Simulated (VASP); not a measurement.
## Mn3Sn: magnetic orders

Aim: compare collinear orders of Mn3Sn. The start is a cell from a database of measured crystal structures.

Method: PBE, spin-polarised, from parallel moments; plane waves and PAW (Sn, Mn), in the first sound run; inputs show where later runs differ, in VASP 6.6.1.

Most raw output is cut from this account.

### Step 1. Starting point

It takes space group P6_3/mmc (No. 194, hexagonal). The conventional cell has a = 5.670 Å, b = 5.670 Å, c = 4.530 Å, α = 90.00°, β = 90.00°, γ = 120.00°. Nearest to Sn lie 12 Mn at 2.79 to 2.84 Å. Nearest to Mn lie 4 Sn at 2.79 to 2.84 Å and 8 Mn at 2.80 to 2.84 Å. Farther neighbours are not listed.

### Step 2. Magnetic order, start order fm, signs ++++++

Each run starts from other signs of the moments at the same geometry and cutoff; gentle mixing helps it keep them. Any wave vector in a name is a fraction of the reciprocal vectors of the first cell as typed.

INCAR

```
SYSTEM = Mn3Sn
PREC = Normal
ENCUT = 350
EDIFF = 1E-06
NELM = 150
ISMEAR = 1
SIGMA = 0.1
LREAL = .FALSE.
ALGO = Normal
GGA = PE
NBANDS = 44
ISPIN = 2
MAGMOM = 0 0 4 4 4 4 4 4
LASPH = .TRUE.
LMAXMIX = 4
LORBIT = 11
LWAVE = .FALSE.
LCHARG = .TRUE.
AMIX = 0.2
BMIX = 1E-04
AMIX_MAG = 0.8
BMIX_MAG = 1E-04
```

POSCAR

```
Mn3Sn
1.0
    5.6700000000      0.0000000000      0.0000000000
   -2.8350000000      4.9103640395      0.0000000000
    0.0000000000      0.0000000000      4.5300000000
Sn Mn
2 6
Direct
    0.6666666667      0.3333333333      0.7500000000
    0.3333333333      0.6666666667      0.2500000000
    0.6659999999      0.8330000000      0.7500000000
    0.8330000000      0.1670000001      0.2500000000
    0.1670000001      0.3340000001      0.7500000000
    0.3340000001      0.1670000001      0.2500000000
    0.1670000001      0.8330000000      0.7500000000
    0.8330000000      0.6659999999      0.2500000000
```

KPOINTS

```
Automatic mesh
0
Gamma
4 4 4
0 0 0
```

Potentials, in the order of the species: Sn and Mn (PBE family, release 64).

The run is started by

```sh
> mpirun -np 1 vasp_std
```

Wall time 82 s (1 MPI rank of Intel Xeon Platinum 8259CL at 2.50GHz (Skylake/Cascade Lake), shared host); peak memory 0.19 GiB.

The magnetic state follows from one typed start and may not be the lowest. The k-mesh is coarse for a metal. The data sets Sn and Mn keep the semicore shell frozen, which is cheaper and a little less accurate.

This step gave:

* electronic cycles: 17
* electrons: 50
* free energy (TOTEN): -59.9479 eV
* energy at zero smearing: -59.9469 eV
* Fermi energy: 6.057 eV
* moment of the cell, from the last line of the log: 18.98 μB
* labelled metallic, from the levels on this mesh: yes

Spin moment in the PAW sphere by atom:

```csv
atom,spin moment in the PAW sphere (μB)
Sn1,-0.24
Sn2,-0.24
Mn3,3.12
Mn4,3.12
Mn5,3.12
Mn6,3.12
Mn7,3.12
Mn8,3.12
```

Force by atom:

```csv
atom,x (eV/Å),y (eV/Å),z (eV/Å),size
Sn1,0.000,0.000,0.000,0.000
Sn2,0.000,0.000,0.000,0.000
Mn3,0.370,0.214,0.000,0.428
Mn4,0.370,-0.214,0.000,0.428
Mn5,0.000,-0.428,0.000,0.428
Mn6,-0.370,-0.214,0.000,0.428
Mn7,-0.370,0.214,0.000,0.428
Mn8,0.000,0.428,0.000,0.428
```

Spin density in the ab plane at fractional z = 0.250, with atoms of Sn and Mn within 0.2 Å of it.

Values in e/Å³, 16 rows by 16 columns, each cell a mean:
```
0.0 0.0 0.0 0.1 0.1 0.0 0.0 0.0 0.0 0.0 0.1 0.1 0.1 0.0 0.0 0.0
0.1 0.0 0.0 0.0 0.0 0.0 0.0 0.0 0.0 0.0 0.0 0.0 0.0 0.0 0.1 0.1
0.1 0.0 0.0 0.0 0.0 0.0 0.0 0.0 0.0 0.0 0.0 0.0 0.0 0.2 0.4 0.3
0.2 0.0 0.0 0.0 0.0 0.0 0.0 0.0 0.0 0.0 0.0 0.1 0.4 1.1 1.6 0.8
0.2 0.0 0.0 0.0 0.0 0.0 0.0 0.0 0.0 0.0 0.0 0.3 1.5 3.1 2.9 1.1
0.1 0.0 0.0 0.0 0.0 0.0 0.0 0.0 0.0 0.0 0.1 0.8 2.6 3.5 2.2 0.6
0.0 0.0 0.0 0.0 0.0 0.0 0.0 0.0 0.0 0.0 0.1 0.7 1.7 1.6 0.6 0.1
0.0 0.0 0.0 0.0 0.0 0.0 0.0 0.0 0.0 0.0 0.1 0.3 0.5 0.3 0.1 0.0
0.0 0.0 0.0 0.0 0.0 0.0 0.0 0.0 0.0 0.0 0.0 0.1 0.1 0.0 0.0 0.0
0.1 0.0 0.0 0.0 0.0 0.0 0.1 0.1 0.0 0.0 0.0 0.0 0.0 0.0 0.1 0.1
0.1 0.0 0.0 0.0 0.1 0.2 0.4 0.3 0.1 0.0 0.0 0.0 0.0 0.2 0.3 0.3
0.2 0.0 0.0 0.1 0.4 1.3 1.7 0.9 0.2 0.0 0.0 0.0 0.4 1.2 1.7 1.0
0.1 0.0 0.0 0.3 1.4 3.3 2.8 1.0 0.2 0.0 0.0 0.3 1.5 3.2 2.9 1.0
0.1 0.0 0.1 0.7 2.4 3.6 2.1 0.5 0.1 0.0 0.1 0.7 2.5 3.5 2.1 0.5
0.0 0.0 0.2 0.7 1.7 1.7 0.7 0.1 0.0 0.0 0.1 0.8 1.8 1.6 0.6 0.1
0.0 0.0 0.1 0.3 0.5 0.3 0.1 0.0 0.0 0.0 0.1 0.4 0.4 0.3 0.1 0.0
```
Columns run along a (5.7 Å), rows up along b (5.7 Å). Atoms in or near the plane, at fractional coordinates: Sn at (0.33, 0.67), Mn at (0.83, 0.17), Mn at (0.33, 0.17), Mn at (0.83, 0.67).

Valence density in the ab plane at fractional z = 0.250, with atoms of Sn and Mn within 0.2 Å of it. It is the smooth field of the valence electrons, not physical close to the nuclei.

Ten even steps from '_' (-0.1 e/Å³) to '@' (5.3 e/Å³), each cell a mean:
```
________________________________
________________________________
__________________________......
..______________________..--==::
______________________..==%%%%--
______________________::##@@**..
______________________::++==::__
______________________......____
________________________________
________________________________
____________....__________......
..______..--==::..______..--==::
______..==@@%%--..____..==@@%%--
______::**@@**..______::##@@**..
______::++==::________::++==::__
______......__________......____
```
Columns run along a (5.7 Å), rows up along b (5.7 Å). Atoms in or near the plane, at fractional coordinates: Sn at (0.33, 0.67), Mn at (0.83, 0.17), Mn at (0.33, 0.17), Mn at (0.83, 0.67).

The largest moment at the end is 3.12 μB, and the moments of the cell sum to 18.98 μB.

### Step 3. Magnetic order, start order AFM 1, signs ++-+--

This step: PBE, spin-polarised, from moments of both signs; plane waves and PAW (Sn, Mn) (VASP 6.6.1).

Changes to INCAR since step 2:

```diff
@@ -12,3 +12,3 @@
 ISPIN = 2
-MAGMOM = 0 0 4 4 4 4 4 4
+MAGMOM = 0 0 4 4 -4 4 -4 -4
 LASPH = .TRUE.
```

POSCAR is that of step 2.

KPOINTS is that of step 2.

The run is started by

```sh
> mpirun -np 1 vasp_std
```

Run time: 2.3 min. Hardware: 1 MPI rank; peak memory 0.22 GiB.

This step gave:

- electronic cycles: 18
- free energy (TOTEN): -60.1026 eV
- energy at zero smearing: -60.1033 eV
- Fermi energy: 6.128 eV

Spin moment in the PAW sphere by atom:

```csv
atom,spin moment in the PAW sphere (μB)
Sn1,-0.01
Sn2,0.01
Mn3,3.16
Mn4,2.87
Mn5,-3.06
Mn6,3.06
Mn7,-2.87
Mn8,-3.16
```

Force by atom:

```csv
atom,x (eV/Å),y (eV/Å),z (eV/Å),size
Sn1,0.164,-0.136,0.000,0.213
Sn2,-0.200,0.074,0.000,0.213
Mn3,0.664,0.225,0.000,0.701
Mn4,0.566,-0.224,0.000,0.609
Mn5,-0.085,-0.621,0.000,0.627
Mn6,-0.495,-0.384,0.000,0.627
Mn7,-0.477,0.378,0.000,0.609
Mn8,-0.137,0.687,0.000,0.701
```

Spin density in the ab plane at fractional z = 0.250, with atoms of Sn and Mn within 0.2 Å of it.

Ten even steps from '_' (-3.5 e/Å³) to '@' (3.4 e/Å³), each cell a mean:
```
++++++++++++++++++++++++++++++++
==++++++++++++++++++++++++++====
==++++++++++++++++++++++========
====++++++++++++++++++====--::--
==++++++++++++++++++====::____--
==++++++++++++++++++==--..__..==
++++++++++++++++++====--::::====
++++++++++++++++++++==========++
++++++++++++++++++++========++++
++++++++++++++++++++++++++++++++
++++++++++++++++++++++++++++++++
++++++++++**##**++++++++++**##**
++++++++**@@%%**++++++++**@@%%**
++++++++%%@@##++++++++++%%@@##++
++++++**####++++++++++**####++++
++++++++++++++++++++++++++++++++
```
Columns run along a (5.7 Å), rows up along b (5.7 Å). Atoms in or near the plane, at fractional coordinates: Sn at (0.33, 0.67), Mn at (0.83, 0.17), Mn at (0.33, 0.17), Mn at (0.83, 0.67).

Valence density in the ab plane at fractional z = 0.250, with atoms of Sn and Mn within 0.2 Å of it. It is the smooth field of the valence electrons, not physical close to the nuclei.

Values in e/Å³, 16 rows by 16 columns, each cell a mean:
```
 0.2  0.2  0.2  0.3  0.3  0.2  0.2  0.2  0.2  0.2  0.2  0.3  0.3  0.2  0.2  0.2
 0.2  0.2  0.2  0.2  0.2  0.2  0.3  0.3  0.3  0.2  0.2  0.2  0.2  0.2  0.2  0.2
 0.3  0.2  0.2  0.2  0.3  0.3  0.2  0.2  0.3  0.3  0.2  0.2  0.3  0.4  0.7  0.6
 0.4  0.2  0.2  0.3  0.2  0.1  0.1  0.2  0.3  0.3  0.2  0.3  0.7  1.8  2.4  1.4
 0.4  0.2  0.3  0.2  0.1 -0.1 -0.1  0.1  0.3  0.2  0.2  0.5  2.3  4.7  4.3  1.7
 0.3  0.2  0.3  0.2  0.0 -0.1  0.0  0.2  0.3  0.2  0.3  1.2  3.9  5.3  3.2  0.8
 0.2  0.2  0.3  0.2  0.1  0.1  0.2  0.2  0.2  0.2  0.3  1.2  2.6  2.4  1.0  0.3
 0.2  0.2  0.3  0.2  0.2  0.2  0.3  0.2  0.2  0.2  0.3  0.6  0.8  0.6  0.3  0.2
 0.2  0.2  0.3  0.3  0.3  0.3  0.2  0.2  0.2  0.2  0.2  0.3  0.3  0.2  0.2  0.2
 0.2  0.2  0.2  0.2  0.2  0.2  0.2  0.3  0.2  0.2  0.2  0.2  0.2  0.2  0.2  0.2
 0.3  0.2  0.2  0.2  0.3  0.4  0.6  0.6  0.3  0.2  0.2  0.2  0.3  0.4  0.6  0.5
 0.4  0.2  0.2  0.3  0.7  1.9  2.5  1.5  0.5  0.3  0.2  0.3  0.7  1.9  2.5  1.4
 0.4  0.2  0.2  0.6  2.3  4.9  4.3  1.7  0.4  0.2  0.3  0.6  2.4  4.8  4.3  1.7
 0.3  0.2  0.3  1.2  3.6  5.3  3.2  1.0  0.3  0.2  0.3  1.2  3.8  5.2  3.2  0.9
 0.2  0.2  0.3  1.2  2.6  2.5  1.1  0.4  0.2  0.2  0.3  1.2  2.6  2.5  1.1  0.3
 0.2  0.2  0.3  0.6  0.8  0.5  0.3  0.2  0.2  0.2  0.3  0.6  0.8  0.6  0.3  0.2
```
Columns run along a (5.7 Å), rows up along b (5.7 Å). Atoms in or near the plane, at fractional coordinates: Sn at (0.33, 0.67), Mn at (0.83, 0.17), Mn at (0.33, 0.17), Mn at (0.83, 0.67).

The largest moment at the end is 3.16 μB, and the moments of the cell sum to 0.00 μB.

### Step 4. Magnetic order, start order AFM 2, signs +-+-+-

Changes to INCAR since step 3:

```diff
@@ -12,3 +12,3 @@
 ISPIN = 2
-MAGMOM = 0 0 4 4 -4 4 -4 -4
+MAGMOM = 0 0 4 -4 4 -4 4 -4
 LASPH = .TRUE.
@@ -17,3 +17,3 @@
 LWAVE = .FALSE.
-LCHARG = .TRUE.
+LCHARG = .FALSE.
 AMIX = 0.2
```

POSCAR is that of step 3.

KPOINTS is that of step 3.

The run is started by

```sh
> mpirun -np 1 vasp_std
```

It took 76 s on 1 MPI rank; peak memory 0.19 GiB.

Spin moment in the PAW sphere by atom:

```csv
atom,spin moment in the PAW sphere (μB)
Sn1,-0.02
Sn2,0.02
Mn3,2.93
Mn4,-2.93
Mn5,2.93
Mn6,-2.93
Mn7,2.93
Mn8,-2.93
```

The largest moment at the end is 2.93 μB, and the moments of the cell sum to 0.00 μB.

### Step 5. Magnetic order, start order AFM 3, signs +++---

Changes to INCAR since step 4:

```diff
@@ -12,3 +12,3 @@
 ISPIN = 2
-MAGMOM = 0 0 4 -4 4 -4 4 -4
+MAGMOM = 0 0 4 4 4 -4 -4 -4
 LASPH = .TRUE.
```

POSCAR is that of step 4.

KPOINTS is that of step 4.

The run is started by

```sh
> mpirun -np 1 vasp_std
```

It took 2.1 min on 1 MPI rank; peak memory 0.22 GiB.

Spin moment in the PAW sphere by atom:

```csv
atom,spin moment in the PAW sphere (μB)
Sn1,0.01
Sn2,-0.01
Mn3,2.95
Mn4,3.10
Mn5,2.95
Mn6,-2.95
Mn7,-3.10
Mn8,-2.95
```

The largest moment at the end is 3.10 μB, and the moments of the cell sum to 0.00 μB.

### Step 6. Magnetic order, start order ferri 4, signs ++-++-

Changes to INCAR since step 5:

```diff
@@ -12,3 +12,3 @@
 ISPIN = 2
-MAGMOM = 0 0 4 4 4 -4 -4 -4
+MAGMOM = 0 0 4 4 -4 4 4 -4
 LASPH = .TRUE.
```

POSCAR is that of step 5.

KPOINTS is that of step 5.

The run is started by

```sh
> mpirun -np 1 vasp_std
```

Wall time 2.3 min (1 MPI rank); peak memory 0.22 GiB.

Spin moment in the PAW sphere by atom:

```csv
atom,spin moment in the PAW sphere (μB)
Sn1,-0.08
Sn2,-0.08
Mn3,2.85
Mn4,2.85
Mn5,-3.39
Mn6,2.85
Mn7,2.85
Mn8,-3.39
```

The largest moment at the end is 3.39 μB, and the moments of the cell sum to 4.67 μB.

### Step 7. Side by side

Times are for 1 MPI rank of Intel Xeon Platinum 8259CL at 2.50GHz (Skylake/Cascade Lake), shared host. The series side by side:

```csv
no.,start order,energy at zero smearing less the lowest (eV),"moment of the cell, from the last line of the log (μB)",time,memory (GiB)
1,fm,0.3708,18.98,82 s,0.19
2,afm 1,0.2144,0,2.3 min,0.22
3,afm 2,0.3611,0,76 s,0.19
4,afm 3,0.7100,0,2.1 min,0.22
5,ferri 4,0,4.668,2.3 min,0.22
```

### Step 8. No spin polarisation

This step: PBE, no spin polarisation; plane waves and PAW (Sn, Mn) (VASP 6.6.1).

A run without spin shows what magnetism as such gains.

Changes to INCAR since step 6:

```diff
@@ -10,7 +10,4 @@
 GGA = PE
-NBANDS = 44
-ISPIN = 2
-MAGMOM = 0 0 4 4 -4 4 4 -4
+NBANDS = 33
 LASPH = .TRUE.
-LMAXMIX = 4
 LORBIT = 11
```

POSCAR is that of step 6.

KPOINTS is that of step 6.

The run is started by

```sh
> mpirun -np 1 vasp_std
```

The job ended after 34 s (1 MPI rank; peak memory 0.16 GiB).

This run has no spin polarisation, so a moment on Mn, if there is one, isn't seen.

Numbers from this step:

| Property | Result |
| --- | --- |
| electronic cycles | 16 |
| free energy (TOTEN) | -56.3957 eV |
| energy at zero smearing | -56.3948 eV |
| Fermi energy | 5.643 eV |

Force by atom:

```csv
atom,x (eV/Å),y (eV/Å),z (eV/Å),size
Sn1,0.000,0.000,0.000,0.000
Sn2,0.000,0.000,0.000,0.000
Mn3,0.488,0.282,0.000,0.563
Mn4,0.488,-0.282,0.000,0.563
Mn5,0.000,-0.563,0.000,0.563
Mn6,-0.488,-0.282,0.000,0.563
Mn7,-0.488,0.282,0.000,0.563
Mn8,0.000,0.563,0.000,0.563
```

Energy at zero smearing: -56.39482 eV.

### Step 9. Summary

This step: collinear magnetic orders, PBE; plane waves and PAW (VASP 6.6.1).

This step runs nothing: it gathers the runs above.

Numbers from this step:

* mean moment in the lowest run: 3.034 μB

Orders, by row:

```csv
order,signs,energy above the lowest (meV/magnetic atom),total moment (μB),mean moment on carriers (μB),gap on the mesh (eV),"signs at the end, of the atoms given a moment"
fm,++++++,61.79,18.98,3.115,0,++++++
afm 1,++-+--,35.73,0,3.031,0,++-+--
afm 2,+-+-+-,60.18,0,2.927,0,+-+-+-
afm 3,+++---,118.3,0,2.998,0,+++---
ferri 4,++-++-,0,4.668,3.034,0,++-++-
nm,,653.8,0,0,0,-
```

### Step 10. Outcome

| Quantity | Value |
| --- | --- |
| mean moment in the lowest run | 3.03 μB |

In words: The lowest run started as ferri 4 and holds 3.03 μB on average over the atoms that were given a moment; the next state, from afm 1, lies 35.7 meV a magnetic atom higher. It ends with the signs ++-++- and a net moment of 4.67 μB a cell: opposed moments that don't cancel. The cell was not relaxed for each state; the pressures of the magnetic ones run from -6.6 to -3.5 GPa, which can move the order. No couplings are given: pair constants of the nearest shells miss the energies by 19 meV a magnetic atom. On this k mesh the moments and energy differences of a metal are not converged, and no denser mesh was tried, so the order found is tentative. No other collinear orders were tried, and their comparison leaves spin-orbit coupling out.

[Lines on the potential files, build, host, timing and source positions are cut from VASP's logs without a mark.]

[Logs are printed without paths, hosts, clocks, repeated set-up lines and the standing remarks that a program may print on its own settings, such as how far it seeks lower states.]

[Hosts, paths, dates, database ids (printed as entryN), source tags and the programs' standing remarks are cut or masked in the printed files.]

[In band tables of VASP the shares of atoms and orbitals are scaled to a sum of 1 inside the atoms' spheres.]

[Runs that stopped without an error message from VASP are left out.]
